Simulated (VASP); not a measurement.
# Si (I4_1/amd) in VASP: a series of runs

Runs on Si. Level: PBE. Tasks: single point.

Program: VASP 6.6.1. These are calculated values, not measurements. Logs are shortened: lines on timing, memory, paths and dates and some standing lists are left out, and cuts for length are marked.

### Step 1. The cell of the first run

It takes space group I4_1/amd (No. 141, tetragonal). The conventional cell has a = 4.648 Å, b = 4.648 Å, c = 2.659 Å, α = 90.00°, β = 90.00°, γ = 90.00°. Si (site symmetry -4m2) has 10 Si at 2.42 to 3.06 Å within 3.2 Å.

### Step 2. Single point, PBE

Contents of INCAR:

```
SYSTEM = Si
PREC = Accurate
ENCUT = 520
EDIFF = 1E-6
ISMEAR = -1
SIGMA = 0.1
LREAL = .FALSE.
LASPH = .TRUE.
NELM = 60
ALGO = Normal
ISIF = 2
LWAVE = .FALSE.
LCHARG = .TRUE.
GGA = PE
LELF = .TRUE.
LVHAR = .TRUE.
NBANDS = 11
```

Contents of KPOINTS:

```
Automatic mesh
0
G
  15 15 15
  0 0 0
```

Contents of POSCAR:

```
Si
1.0
   -2.3239445600      2.3239445600      1.3292650000
    2.3239445600     -2.3239445600      1.3292650000
    2.3239445600      2.3239445600     -1.3292650000
Si
2
Direct
    0.2500000000      0.7500000000      0.5000000000
    0.5000000000      0.5000000000      0.0000000000
```

Potentials or basis: VASP PAW PBE potentials, release 64 (Si).

The run is started by

```sh
$ cat potpaw_PBE.64/Si/POTCAR > POTCAR
$ mpirun -np 1 vasp_std > vasp.out
```

OUTCAR:

```text
SYSTEM = Si
   PREC = Accurate
   ENCUT = 520
   EDIFF = 1E-6
   ISMEAR = -1
   LREAL = .FALSE.
   LASPH = .TRUE.
   NELM = 60
   ISIF = 2
   GGA = PE

 ion  position               nearest neighbor table
   1  0.250  0.750  0.500-   2 2.42   2 2.42   2 2.42   2 2.42   2 3.06   2 3.06   2 3.06   2 3.06

   2  0.500  0.500  0.000-   1 2.42   1 2.42   1 2.42   1 2.42   1 3.06   1 3.06   1 3.06   1 3.06

  LATTYP: Found a body centered tetragonal cell.
 ALAT       =     4.6478891200
 C/A-ratio  =     0.5719865365

  Lattice vectors:

 A1 = (  -2.3239445600,   2.3239445600,   1.3292650000)
 A2 = (   2.3239445600,  -2.3239445600,   1.3292650000)
 A3 = (   2.3239445600,   2.3239445600,  -1.3292650000)

Analysis of symmetry for initial positions (statically):
=====================================================================
 Subroutine PRICEL returns:
 Original cell was already a primitive cell.

 Routine SETGRP: Setting up the symmetry group for a
 body centered tetragonal supercell.

 Subroutine GETGRP returns: Found 16 space group operations
 (whereof  8 operations were pure point group operations)
 out of a pool of 16 trial point group operations.

The static configuration has the point symmetry D_2d.
 The point group associated with its full space group is D_4h.

Analysis of symmetry for dynamics (positions and initial velocities):
=====================================================================
 Subroutine PRICEL returns:
 Original cell was already a primitive cell.

 Routine SETGRP: Setting up the symmetry group for a
 body centered tetragonal supercell.

 Subroutine GETGRP returns: Found 16 space group operations
 (whereof  8 operations were pure point group operations)
 out of a pool of 16 trial point group operations.

The dynamic configuration has the point symmetry D_2d.
 The point group associated with its full space group is D_4h.

 Subroutine INISYM returns: Found 16 space group operations
 (whereof  8 operations are pure point group operations),
 and found     1 'primitive' translations

----------------------------------------------------------------------------------------

                                     Primitive cell

  volume of cell :      28.7159

  direct lattice vectors                    reciprocal lattice vectors
    -2.323944560  2.323944560  1.329265000     0.000000000  0.215151432  0.376147721
     2.323944560 -2.323944560  1.329265000     0.215151432  0.000000000  0.376147721
     2.323944560  2.323944560 -1.329265000     0.215151432  0.215151432  0.000000000

  length of vectors
[... 90 lines left out ...]
   POTIM  = 0.5000    time-step for ionic-motion
   TEBEG  =    0.0;   TEEND  =   0.0 temperature during run
   PSTRESS=    0.0 pullay stress
   NELECT =       8.0000    total number of electrons
   NUPDOWN=      -1.0000    fix difference up-down
   EMIN   =  10.00;   EMAX   =-10.00  energy-range for DOS
   EFERMI =   0.00;   METHOD = LEGACY
   ISMEAR =    -1;   SIGMA  =   0.10  broadening in eV -4-tet -1-fermi 0-gaus
   EFERMI_NEDOS =   21; number of points for ismear=-14 and -15
   IALGO  =     38    algorithm
   IMIX   =      4    mixing-type and parameters
     AMIX     =   0.40;   BMIX     =  1.00
     AMIX_MAG =   1.60;   BMIX_MAG =  1.00
  volume/ion in A,a.u.               =      14.36        96.89
  Fermi-wavevector in a.u.,A,eV,Ry     =   1.069212  2.020518 15.554373  1.143214
  Thomas-Fermi vector in A             =   2.204884
   LORBIT       =      0    0 simple, 1 ext, 2 COOP (PROOUT), +10 PAW based schemes
   GGA     = PE    functional components
   LHFCALC =     F    Hartree Fock is set to
   AEXX    =    0.0000 exact exchange contribution
   IVDW    =     0    specifies the selected vdW correction
   LEPSILON=     F    determine dielectric tensor
   LRPA    =     F    only Hartree local field effects (RPA)
 non-spin polarized calculation
  energy-cutoff  :      520.00
  volume of cell :       28.72
 maximum number of plane-waves:       797
   NGX = 13   NGY = 13   NGZ = 13

 number of electron       8.0000001 magnetization

 Free energy of the ion-electron system (eV)
  ---------------------------------------------------
  ext. energy  EPLUGINS =         0.00000000
  ---------------------------------------------------
  free energy    TOTEN  =       -10.21710106 eV

  energy without entropy =      -10.19604862  energy(sigma->0) =      -10.20657484

 E-fermi :   9.9220     XC(G=0): -11.1460

 val. band max:        9.8953602420   @ k =  -0.0667   0.0667   0.0667
 cond. band min:       9.9321354655   @ k =   0.3333   0.1333   0.0000
 fundamental gap:      0.0367752235
 Fermi energy:         9.9220268488

 k-point     1 :       0.0000    0.0000    0.0000
  band No.  band energies     occupation
      1      -4.3453      2.00000
      2       7.5120      2.00000
      3       7.5120      2.00000
      4       8.6426      1.99999
      5      11.3761      0.00000
      6      17.4401      0.00000
      7      19.0252      0.00000
      8      19.5159      0.00000
      9      19.5159      0.00000
     10      20.3362      0.00000
     11      20.9306      0.00000
[... 309 lines left out ...]
 k-point    24 :       0.2000    0.1333   -0.0000
  band No.  band energies     occupation
      1      -1.7178      2.00000
      2       6.5743      2.00000
      3       8.3381      2.00000
      4       8.9469      1.99988
      5      10.3627      0.02409
      6      12.6517      0.00000
      7      13.4808      0.00000
      8      14.2962      0.00000
      9      16.4614      0.00000
     10      18.2879      0.00000
     11      21.2885      0.00000

 [... further k-points ...]

------------------------ aborting loop because EDIFF is reached ----------------------------------------

  FORCE on cell =-STRESS in cart. coord.  units (eV):
  Direction    XX          YY          ZZ          XY          YZ          ZX
  --------------------------------------------------------------------------------------
  -------------------------------------------------------------------------------------
  Total        1.9525842      1.9525842      0.9399439      0.0000000      0.0000000      0.0000000
  in kB      108.9424813    108.9424813     52.4432272      0.0000000      0.0000000      0.0000000
  external PRESSURE =      90.1093966 kB  Pullay stress =       0.0000000 kB

 VOLUME and BASIS-vectors are now :
 -----------------------------------------------------------------------------
  energy-cutoff  :      520.00
  volume of cell :       28.72
      direct lattice vectors                 reciprocal lattice vectors
    -2.323944560  2.323944560  1.329265000     0.000000000  0.215151432  0.376147721
     2.323944560 -2.323944560  1.329265000     0.215151432  0.000000000  0.376147721
     2.323944560  2.323944560 -1.329265000     0.215151432  0.215151432  0.000000000

 POSITION                                       TOTAL-FORCE (eV/Angst)
 -----------------------------------------------------------------------------------
      2.32394      0.00000      0.66463         0.000000     -0.000000     -0.000000
      0.00000      0.00000      1.32926        -0.000000      0.000000      0.000000
 -----------------------------------------------------------------------------------
    total drift:                                0.000000      0.000000      0.000000

  FREE ENERGIE OF THE ION-ELECTRON SYSTEM (eV)
  ---------------------------------------------------
  free  energy   TOTEN  =       -10.2171010583 eV

  energy  without entropy=      -10.1960486176  energy(sigma->0) =      -10.20657484
```

Wall time 1.8 min (1 thread of Intel Xeon 8259CL, shared host); peak memory 0.2 GiB.

Results:

```
Free energy            : -10.2171 eV
Pressure               : 9.0 GPa
Band gap on the k mesh : zero (bands 4 and 5 overlap by 7.47 eV)
```

Caveat: the stress differs along the axes, from 5 to 11 GPa.

### Step 3. Single point, PBE

This run uses another cell than the first one, of 14.55 Å³/atom.

Contents of INCAR:

```
ALGO = Normal
EDIFF = 1E-7
ENCUT = 520
GGA = PE
ISIF = 2
ISMEAR = -1
LASPH = True
LCHARG = False
LREAL = False
LWAVE = False
NBANDS = 11
NELM = 80
PREC = Accurate
SIGMA = 0.1
```

Contents of KPOINTS:

```
k-points
0
Gamma
  15 15 15
```

Contents of POSCAR:

```
Si
1.0
   -2.3397537067      2.3397537067      1.3292650000
    2.3397537067     -2.3397537067      1.3292650000
    2.3397537067      2.3397537067     -1.3292650000
Si
2
Direct
    0.2500000000      0.7500000000      0.5000000000
    0.5000000000      0.5000000000      0.0000000000
```

Potentials or basis: VASP PAW PBE potentials, release 64 (Si).

The run is started by

```sh
$ cat potpaw_PBE.64/Si/POTCAR > POTCAR
$ mpirun -np 1 vasp_std > vasp.out
```

Wall time 1.8 min (1 thread of Intel Xeon 8259CL, shared host); peak memory 0.2 GiB.

The run converged. Its results:

```
Free energy            : -10.2406 eV
Pressure               : 6.9 GPa
Band gap on the k mesh : zero (bands 4 and 5 overlap by 7.28 eV)
```

Stress tensor (GPa, compression positive):
```
8.29 0.00 0.00
0.00 8.29 0.00
0.00 0.00 4.19
```

Levels at points of the mesh, in eV from the Fermi level:
```csv
k point,band 2,band 3,band 4,band 5,band 6,band 7
"(0.00, 0.00, 0.00)",-2.42,-2.42,-1.43,1.49,7.53,9.12
```

Caveat: the cell stands under pressure.

[end of part 1 of 2]

The gap in the log of VASP goes by the Fermi energy; the results here count the filled bands.